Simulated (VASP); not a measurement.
# Vibrations of MnF2 at several levels of theory, part 3 of 4

Aim: the vibrations of MnF2 at the zone centre, at several levels of theory. The starting structure is a measured crystal structure from the Crystallography Open Database. These runs hold a net moment, 10.0 μB a cell; experiment finds antiferromagnetic order in this phase at low temperature (arxiv:0910.3137), so these aren't the modes of its ground state.

VASP 6.6.1.

Results so far: LDA+U (Mn d 3.9 eV) B2g 493.1 cm⁻¹; LDA+U (Mn d 3.9 eV) at the measured cell B2g 459.0 cm⁻¹.

## (4) Modes with PBEsol+U (Mn d 3.9 eV)

Level of this step: PBEsol, DFT+U (Mn d 3.9 eV), spin-polarised from a ferromagnetic start; plane waves and PAW (Mn_pv, F) (VASP).

PBEsol restores the gradient expansion of exchange and is tuned for the cells of solids. The cell comes from a relaxation at this level, not shown (79.14 Å³).

INCAR reads:

```
SYSTEM = MnF2
PREC = Accurate
ENCUT = 520
EDIFF = 1E-08
NELM = 100
ISMEAR = 0
SIGMA = 0.03
LREAL = .FALSE.
ALGO = Normal
GGA = PS
NBANDS = 41
ISPIN = 2
MAGMOM = 4 4 0 0 0 0
LDAU = .TRUE.
LDAUTYPE = 2
LDAUL = 2 -1
LDAUU = 3.9 0
LDAUJ = 0 0
LDAUPRINT = 1
LASPH = .TRUE.
LMAXMIX = 4
LORBIT = 11
LWAVE = .FALSE.
LCHARG = .FALSE.
KPAR = 8
IBRION = 6
NFREE = 2
POTIM = 0.015
NSW = 1
ISIF = 2
```

POSCAR reads:

```
MnF2
1.0
    4.8897081232      0.0000000000      0.0000000000
    0.0000000000      4.8897081232      0.0000000000
    0.0000000000      0.0000000000      3.3099616513
Mn F
2 4
Direct
    0.5000000000      0.5000000000      0.5000000000
    0.0000000000      0.0000000000      0.0000000000
    0.8051440062      0.1948559938      0.5000000000
    0.6948559938      0.6948559938      0.0000000000
    0.1948559938      0.8051440062      0.5000000000
    0.3051440062      0.3051440062      0.0000000000
```

KPOINTS reads:

```
Automatic mesh
0
Gamma
4 4 6
0 0 0
```

The projector-augmented-wave data sets are Mn_pv and F (PBE family, release 64).

On the command line:

```
mpirun -np 8 vasp_std
```

Log:

```text
[banner, memory and clock lines left out]
running    8 mpi-ranks, on    1 nodes
[...]
[... a notice as in an earlier step ...]

|                                                                             |
|               ----> ADVICE to this user running VASP <----                  |
|                                                                             |
|     You enforced a specific xc type in the INCAR file but a different       |
|     [... a line on the potential file left out ...]
|     I HOPE YOU KNOW WHAT YOU ARE DOING!                                     |
|                                                                             |

 LDA part: xc-table for (Slater+PW92), standard interpolation
 POSCAR, INCAR and KPOINTS ok, starting setup
[...]
entering main loop
       N       E                     dE             d eps       ncg     rms          rms(c)
DAV:   1     0.676043973304E+03    0.67604E+03   -0.29846E+04  4008   0.149E+03
DAV:   2     0.224232335685E+02   -0.65362E+03   -0.60849E+03  4117   0.450E+02
DAV:   3    -0.374886699702E+02   -0.59912E+02   -0.59109E+02  4498   0.148E+02
DAV:   4    -0.384825337545E+02   -0.99386E+00   -0.99240E+00  4209   0.207E+01
[...]
DAV:  17    -0.391516149598E+02   -0.16982E-06   -0.60535E-08  3883   0.163E-03    0.344E-04
DAV:  18    -0.391516149443E+02    0.15498E-07   -0.27901E-09  2887   0.536E-04    0.182E-04
DAV:  19    -0.391516149520E+02   -0.77471E-08   -0.18667E-09  2175   0.365E-04
   1 F= -.39151615E+02 E0= -.39151615E+02  d E =-.225670E-50  mag=    10.0000
[... from here on, the cycles between the ionic steps are left out ...]
   2 F= -.39150535E+02 E0= -.39150535E+02  d E =-.313319E-50  mag=    10.0000
   3 F= -.39150535E+02 E0= -.39150535E+02  d E =-.312384E-50  mag=    10.0000
   4 F= -.39150743E+02 E0= -.39150743E+02  d E =-.280018E-50  mag=    10.0000
   5 F= -.39150743E+02 E0= -.39150743E+02  d E =-.279907E-50  mag=    10.0000
   6 F= -.39150988E+02 E0= -.39150988E+02  d E =-.358108E-51  mag=    10.0000
   7 F= -.39150987E+02 E0= -.39150987E+02  d E =-.414476E-47  mag=    10.0000
   8 F= -.39151098E+02 E0= -.39151098E+02  d E =-.308035E-50  mag=    10.0000
   9 F= -.39151098E+02 E0= -.39151098E+02  d E =-.307896E-50  mag=    10.0000
 Finite differences progress:
  Degree of freedom:   4/  4
  Displacement:        2/  2
  Total:               8/  8
```

Run time: 1.7 min. Hardware: 8 MPI ranks of Intel Xeon 6975P-C (Granite Rapids), shared host; peak memory 3.9 GiB; 12 min of CPU time.

OUTCAR, selected parts (step 4):

```text
  Total        0.0085743      0.0085743      0.0002807     -0.0010384      0.0358470     -0.0358469
  in kB        0.1735881      0.1735881      0.0056833     -0.0210233      0.7257287     -0.7257272
  external PRESSURE =       0.1176198 kB  Pullay stress =       0.0000000 kB

 POSITION                                       TOTAL-FORCE (eV/Angst)
 -----------------------------------------------------------------------------------
      2.44485      2.44485      1.65498         0.000134     -0.000134     -0.001288
      0.00000      0.00000      0.00000         0.001564     -0.001564     -0.054874
      3.93692      0.95279      1.63998        -0.001703      0.001703      0.068467
      3.39764      3.39764      0.00000        -0.000080     -0.000095     -0.008892
      0.95279      3.93692      1.65498        -0.000010      0.000010      0.005479
      1.49207      1.49207      0.00000         0.000095      0.000080     -0.008892
 -----------------------------------------------------------------------------------
    total drift:                               -0.000081      0.000083      0.000644

  FREE ENERGIE OF THE ION-ELECTRON SYSTEM (eV)
  ---------------------------------------------------
  free  energy   TOTEN  =       -39.1510979462 eV

  energy  without entropy=      -39.1510979462  energy(sigma->0) =      -39.15109795

 magnetization (x)
# of ion       s       p       d       tot
------------------------------------------
    1        0.024   0.022   4.638   4.684
    2        0.024   0.022   4.638   4.684
    3        0.006   0.047   0.000   0.054
    4        0.006   0.047   0.000   0.054
    5        0.006   0.047   0.000   0.054
    6        0.006   0.047   0.000   0.054
--------------------------------------------------
tot          0.073   0.234   9.275   9.583

[... 1 part as in an earlier step ...]

[... 2 further parts left out ...]
[key lines of the parts left out:]
E-fermi :   2.2759
```

With PBEsol+U (Mn d 3.9 eV) the modes are at the top B2g 468.8, Eu (3) 364.4 cm⁻¹, at the bottom B1u (1) 119.7, B1g 51.1 cm⁻¹, with 7 more of the listed ones between; the largest shift is -29.6 cm⁻¹, in Eu (3), from LDA+U (Mn d 3.9 eV).

## (5) Modes with PBE+U (Mn d 3.9 eV)

PBE, the usual starting point, adds the gradient of the density. The cell comes from a relaxation at this level, not shown (82.76 Å³).

INCAR, as its differences from that of step 4:

```diff
@@ -9,3 +9,3 @@
 ALGO = Normal
-GGA = PS
+GGA = PE
 NBANDS = 41
```

POSCAR reads:

```
MnF2
1.0
    4.9687372437      0.0000000000      0.0000000000
    0.0000000000      4.9687372437      0.0000000000
    0.0000000000      0.0000000000      3.3519940944
Mn F
2 4
Direct
    0.5000000000      0.5000000000      0.5000000000
    0.0000000000      0.0000000000      0.0000000000
    0.8051944731      0.1948055269      0.5000000000
    0.6948055269      0.6948055269      0.0000000000
    0.1948055269      0.8051944731      0.5000000000
    0.3051944731      0.3051944731      0.0000000000
```

KPOINTS is that of step 4.

On the command line:

```
mpirun -np 8 vasp_std
```

Log:

```text
[banner, memory and clock lines left out]
running    8 mpi-ranks, on    1 nodes
[...]
[... a notice as in an earlier step ...]

 LDA part: xc-table for (Slater+PW92), standard interpolation
 POSCAR, INCAR and KPOINTS ok, starting setup
[...]
entering main loop
       N       E                     dE             d eps       ncg     rms          rms(c)
DAV:   1     0.667157041313E+03    0.66716E+03   -0.29970E+04  4032   0.148E+03
DAV:   2     0.213453581406E+02   -0.64581E+03   -0.60120E+03  4152   0.444E+02
DAV:   3    -0.368768648634E+02   -0.58222E+02   -0.57491E+02  4533   0.146E+02
DAV:   4    -0.378085678157E+02   -0.93170E+00   -0.93054E+00  4165   0.199E+01
[...]
DAV:  16    -0.379080674749E+02   -0.34575E-06   -0.28756E-07  4283   0.517E-03    0.267E-03
DAV:  17    -0.379080676240E+02   -0.14911E-06   -0.11023E-07  3982   0.212E-03    0.396E-04
DAV:  18    -0.379080676248E+02   -0.81764E-09   -0.85959E-09  3224   0.828E-04
   1 F= -.37908068E+02 E0= -.37908068E+02  d E =-.131695E-11  mag=    10.0000
[... from here on, the cycles between the ionic steps are left out ...]
   2 F= -.37907085E+02 E0= -.37907085E+02  d E =-.136838E-11  mag=    10.0000
   3 F= -.37907085E+02 E0= -.37907085E+02  d E =-.136854E-11  mag=    10.0000
   4 F= -.37907306E+02 E0= -.37907306E+02  d E =-.136841E-11  mag=    10.0000
   5 F= -.37907306E+02 E0= -.37907306E+02  d E =-.136935E-11  mag=    10.0000
   6 F= -.37907472E+02 E0= -.37907472E+02  d E =-.457098E-12  mag=    10.0000
   7 F= -.37907501E+02 E0= -.37907501E+02  d E =-.377120E-55  mag=    10.0000
   8 F= -.37907607E+02 E0= -.37907607E+02  d E =-.147135E-11  mag=    10.0000
   9 F= -.37907607E+02 E0= -.37907607E+02  d E =-.147049E-11  mag=    10.0000
 Finite differences progress:
  Degree of freedom:   4/  4
  Displacement:        2/  2
  Total:               8/  8
```

Elapsed: 1.9 min, on 8 MPI ranks; peak memory 4.2 GiB; 15 min of CPU time.

OUTCAR, selected parts (step 5):

```text
  Total        0.0061505      0.0061505      0.0059616     -0.0009705      0.0287905     -0.0287905
  in kB        0.1190773      0.1190773      0.1154200     -0.0187890      0.5573971     -0.5573975
  external PRESSURE =       0.1178582 kB  Pullay stress =       0.0000000 kB

 POSITION                                       TOTAL-FORCE (eV/Angst)
 -----------------------------------------------------------------------------------
      2.48437      2.48437      1.67600         0.000102     -0.000102     -0.001821
      0.00000      0.00000      0.00000         0.001389     -0.001389     -0.047400
      4.00080      0.96794      1.66100        -0.002533      0.002533      0.061300
      3.45231      3.45231      0.00000         0.000958      0.000944     -0.008679
      0.96794      4.00080      1.67600         0.001028     -0.001028      0.005279
      1.51643      1.51643      0.00000        -0.000944     -0.000958     -0.008679
 -----------------------------------------------------------------------------------
    total drift:                               -0.000074      0.000077      0.000095

  FREE ENERGIE OF THE ION-ELECTRON SYSTEM (eV)
  ---------------------------------------------------
  free  energy   TOTEN  =       -37.9076074149 eV

  energy  without entropy=      -37.9076074149  energy(sigma->0) =      -37.90760741

 magnetization (x)
# of ion       s       p       d       tot
------------------------------------------
    1        0.023   0.020   4.650   4.694
    2        0.023   0.020   4.650   4.694
    3        0.006   0.047   0.000   0.053
    4        0.006   0.047   0.000   0.053
    5        0.006   0.047   0.000   0.053
    6        0.006   0.047   0.000   0.053
--------------------------------------------------
tot          0.072   0.229   9.301   9.601

[... 1 part as in an earlier step ...]

[... 2 further parts left out ...]
[key lines of the parts left out:]
E-fermi :   1.5846
```

With PBE+U (Mn d 3.9 eV) the modes are at the top B2g 451.9, Eu (3) 341.3 cm⁻¹, at the bottom B1u (1) 119.9, B1g 66.1 cm⁻¹, with 7 more of the listed ones between; the largest shift is -52.7 cm⁻¹, in Eu (3), from LDA+U (Mn d 3.9 eV).

## (6) Modes with PBEsol + D3(BJ)+U (Mn d 3.9 eV)

D3 with Becke-Johnson damping keeps a finite attraction at short range. The cell comes from a relaxation at this level, not shown (77.89 Å³).

INCAR, as its differences from that of step 5:

```diff
@@ -9,3 +9,4 @@
 ALGO = Normal
-GGA = PE
+GGA = PS
+IVDW = 12
 NBANDS = 41
```

POSCAR reads:

```
MnF2
1.0
    4.8586128703      0.0000000000      0.0000000000
    0.0000000000      4.8586128703      0.0000000000
    0.0000000000      0.0000000000      3.2994048462
Mn F
2 4
Direct
    0.5000000000      0.5000000000      0.5000000000
    0.0000000000      0.0000000000      0.0000000000
    0.8049852741      0.1950147259      0.5000000000
    0.6950147259      0.6950147259      0.0000000000
    0.1950147259      0.8049852741      0.5000000000
    0.3049852741      0.3049852741      0.0000000000
```

KPOINTS is that of step 5.

On the command line:

```
mpirun -np 8 vasp_std
```

Log:

```text
[banner, memory and clock lines left out]
running    8 mpi-ranks, on    1 nodes
[...]
[... a notice as in an earlier step ...]

 [... a notice as in an earlier step ...]

 LDA part: xc-table for (Slater+PW92), standard interpolation
 POSCAR, INCAR and KPOINTS ok, starting setup
[...]
entering main loop
       N       E                     dE             d eps       ncg     rms          rms(c)
DAV:   1     0.679409150101E+03    0.67941E+03   -0.29776E+04  3968   0.150E+03
DAV:   2     0.221576458966E+02   -0.65725E+03   -0.61113E+03  4068   0.453E+02
DAV:   3    -0.374471090109E+02   -0.59605E+02   -0.58845E+02  4549   0.148E+02
DAV:   4    -0.384247396666E+02   -0.97763E+00   -0.97627E+00  4179   0.204E+01
[...]
DAV:  17    -0.391424626818E+02   -0.16545E-06   -0.53968E-08  3903   0.157E-03    0.359E-04
DAV:  18    -0.391424626661E+02    0.15633E-07   -0.26911E-09  2832   0.516E-04    0.183E-04
DAV:  19    -0.391424626731E+02   -0.70286E-08   -0.18582E-09  2199   0.366E-04
   1 F= -.39888687E+02 E0= -.39888687E+02  d E =-.911697E-11  mag=    10.0000
[... from here on, the cycles between the ionic steps are left out ...]
   2 F= -.39887544E+02 E0= -.39887544E+02  d E =-.927332E-11  mag=    10.0000
   3 F= -.39887544E+02 E0= -.39887544E+02  d E =-.927950E-11  mag=    10.0000
   4 F= -.39887771E+02 E0= -.39887771E+02  d E =-.919818E-11  mag=    10.0000
   5 F= -.39887771E+02 E0= -.39887771E+02  d E =-.919966E-11  mag=    10.0000
   6 F= -.39888015E+02 E0= -.39888015E+02  d E =-.326158E-11  mag=    10.0000
   7 F= -.39888037E+02 E0= -.39888037E+02  d E =-.141473E-53  mag=    10.0000
   8 F= -.39888144E+02 E0= -.39888144E+02  d E =-.101989E-10  mag=    10.0000
   9 F= -.39888144E+02 E0= -.39888144E+02  d E =-.101903E-10  mag=    10.0000
 Finite differences progress:
  Degree of freedom:   4/  4
  Displacement:        2/  2
  Total:               8/  8
```

The job ended after 93 s (8 MPI ranks; peak memory 3.9 GiB; 12 min of CPU time).

OUTCAR, selected parts (step 6):

```text
 Edisp (eV)   -0.74622

 Edisp (eV)   -0.74622

  Total      -0.00344    -0.00344    -0.01429    -0.00108     0.04050    -0.04050
  in kB      -0.07072    -0.07072    -0.29402    -0.02211     0.83320    -0.83320
  external pressure =       -0.15 kB  Pullay stress =        0.00 kB

 POSITION                                       TOTAL-FORCE (eV/Angst)
 -----------------------------------------------------------------------------------
      2.42931      2.42931      1.64970         0.000162     -0.000162     -0.000688
      0.00000      0.00000      0.00000         0.001651     -0.001651     -0.059173
      3.91111      0.94750      1.63470        -0.002528      0.002528      0.072840
      3.37681      3.37681      0.00000         0.000623      0.000602     -0.009236
      0.94750      3.91111      1.64970         0.000694     -0.000694      0.005493
      1.48181      1.48181      0.00000        -0.000602     -0.000623     -0.009236
 -----------------------------------------------------------------------------------
    total drift:                               -0.000115      0.000118      0.000847

  FREE ENERGIE OF THE ION-ELECTRON SYSTEM (eV)
  ---------------------------------------------------
  free  energy   TOTEN  =       -39.8881444605 eV

  energy  without entropy=      -39.8881444605  energy(sigma->0) =      -39.88814446

 magnetization (x)
# of ion       s       p       d       tot
------------------------------------------
    1        0.024   0.023   4.635   4.682
    2        0.024   0.023   4.635   4.682
    3        0.007   0.049   0.000   0.056
    4        0.007   0.049   0.000   0.056
    5        0.007   0.049   0.000   0.056
    6        0.007   0.049   0.000   0.056
--------------------------------------------------
tot          0.074   0.241   9.270   9.586

[... 1 part as in an earlier step ...]

[... 2 further parts left out ...]
[key lines of the parts left out:]
E-fermi :   2.3097
```

With PBEsol + D3(BJ)+U (Mn d 3.9 eV) the modes are at the top B2g 481.0, Eu (3) 380.3 cm⁻¹, at the bottom B1u (1) 117.4, B1g 29.5 cm⁻¹, with 7 more of the listed ones between; the largest shift is -13.7 cm⁻¹, in Eu (3), from LDA+U (Mn d 3.9 eV).

## (7) Modes with r2SCAN+U (Mn d 3.9 eV)

r2SCAN adds the kinetic-energy density, costs more than a GGA and is run with LASPH. The cell comes from a relaxation at this level, not shown (79.56 Å³).

INCAR, as its differences from that of step 6:

```diff
@@ -9,4 +9,4 @@
 ALGO = Normal
-GGA = PS
-IVDW = 12
+METAGGA = R2SCAN
+LASPH = .TRUE.
 NBANDS = 41
@@ -20,3 +20,2 @@
 LDAUPRINT = 1
-LASPH = .TRUE.
 LMAXMIX = 4
```

POSCAR reads:

```
MnF2
1.0
    4.8927416868      0.0000000000      0.0000000000
    0.0000000000      4.8927416868      0.0000000000
    0.0000000000      0.0000000000      3.3232521638
Mn F
2 4
Direct
    0.5000000000      0.5000000000      0.5000000000
    0.0000000000      0.0000000000      0.0000000000
    0.8050745215      0.1949254785      0.5000000000
    0.6949254785      0.6949254785      0.0000000000
    0.1949254785      0.8050745215      0.5000000000
    0.3050745215      0.3050745215      0.0000000000
```

KPOINTS is that of step 6.

On the command line:

```
mpirun -np 8 vasp_std
```

Log:

```text
[banner, memory and clock lines left out]
running    8 mpi-ranks, on    1 nodes
[...]
[... a notice as in an earlier step ...]

 [... a notice as in an earlier step ...]

 LDA part: xc-table for (None), standard interpolation
 POSCAR, INCAR and KPOINTS ok, starting setup
[...]
entering main loop
       N       E                     dE             d eps       ncg     rms          rms(c)
DAV:   1     0.667849058241E+03    0.66785E+03   -0.30135E+04  4016   0.151E+03
DAV:   2    -0.940383086361E+01   -0.67725E+03   -0.62837E+03  4124   0.462E+02
DAV:   3    -0.698727894514E+02   -0.60469E+02   -0.59712E+02  4483   0.151E+02
DAV:   4    -0.708297856124E+02   -0.95700E+00   -0.95577E+00  4209   0.205E+01
[...]
DAV:  19    -0.580686580974E+02   -0.20663E-06   -0.30006E-09  2371   0.391E-04    0.933E-05
DAV:  20    -0.580686580518E+02    0.45607E-07   -0.20605E-10  2122   0.123E-04    0.654E-05
DAV:  21    -0.580686580501E+02    0.16726E-08   -0.41174E-11  2097   0.530E-05
   1 F= -.58068658E+02 E0= -.58068658E+02  d E =-.139153E-21  mag=    10.0000
[... from here on, the cycles between the ionic steps are left out ...]
   2 F= -.58067370E+02 E0= -.58067370E+02  d E =-.197701E-21  mag=    10.0000
   3 F= -.58067370E+02 E0= -.58067370E+02  d E =-.197890E-21  mag=    10.0000
   4 F= -.58067622E+02 E0= -.58067622E+02  d E =-.101588E-18  mag=    10.0000
   5 F= -.58067622E+02 E0= -.58067622E+02  d E =-.604904E-18  mag=    10.0000
   6 F= -.58067961E+02 E0= -.58067961E+02  d E =-.268952E-23  mag=    10.0000
   7 F= -.58067997E+02 E0= -.58067997E+02  d E =-.363680E-17  mag=    10.0000
   8 F= -.58068097E+02 E0= -.58068097E+02  d E =-.152713E-20  mag=    10.0000
   9 F= -.58068097E+02 E0= -.58068097E+02  d E =-.150544E-20  mag=    10.0000
 Finite differences progress:
  Degree of freedom:   4/  4
  Displacement:        2/  2
  Total:               8/  8
```

It took 5.4 min on 8 MPI ranks; peak memory 4 GiB; 43 min of CPU time.

Parts of OUTCAR (step 7):

```text
  Total        0.0170474      0.0170474      0.0161284     -0.0010343      0.0420481     -0.0420556
  in kB        0.3433220      0.3433220      0.3248126     -0.0208303      0.8468169     -0.8469673
  external PRESSURE =       0.3371522 kB  Pullay stress =       0.0000000 kB

 POSITION                                       TOTAL-FORCE (eV/Angst)
 -----------------------------------------------------------------------------------
      2.44637      2.44637      1.66163         0.000151     -0.000151     -0.001424
      0.00000      0.00000      0.00000         0.001577     -0.001577     -0.061132
      3.93902      0.95372      1.64663        -0.002741      0.002741      0.075484
      3.40009      3.40009      0.00000         0.000935      0.000898     -0.009205
      0.95372      3.93902      1.66163         0.000976     -0.000976      0.005481
      1.49265      1.49265      0.00000        -0.000898     -0.000935     -0.009205
 -----------------------------------------------------------------------------------
    total drift:                               -0.000168      0.000168     -0.000090

  FREE ENERGIE OF THE ION-ELECTRON SYSTEM (eV)
  ---------------------------------------------------
  free  energy   TOTEN  =       -58.0680966388 eV

  energy  without entropy=      -58.0680966388  energy(sigma->0) =      -58.06809664

 magnetization (x)
# of ion       s       p       d       tot
------------------------------------------
    1        0.021   0.019   4.680   4.721
    2        0.021   0.019   4.680   4.721
    3        0.007   0.043   0.000   0.050
    4        0.007   0.043   0.000   0.050
    5        0.007   0.043   0.000   0.050
    6        0.007   0.043   0.000   0.050
--------------------------------------------------
tot          0.069   0.210   9.361   9.639

[... 1 part as in an earlier step ...]

[... 2 further parts left out ...]
[key lines of the parts left out:]
E-fermi :   1.5838
```

With r2SCAN+U (Mn d 3.9 eV) the modes are at the top B2g 481.8, Eu (3) 384.2 cm⁻¹, at the bottom B1u (1) 138.0, B1g 47.6 cm⁻¹, with 7 more of the listed ones between; the largest shift is +25.3 cm⁻¹, in B1g, from LDA+U (Mn d 3.9 eV).

(Part 3 of 4 ends here.)

[Lines on the potential files, build, host, timing and source positions are cut from VASP's logs without a mark.]

[Logs are printed without paths, hosts, clocks, repeated set-up lines and the standing remarks that a program may print on its own settings, such as how far it seeks lower states.]

[Hosts, paths, dates, database ids (printed as entryN), source tags and the programs' standing remarks are cut or masked in the printed files.]
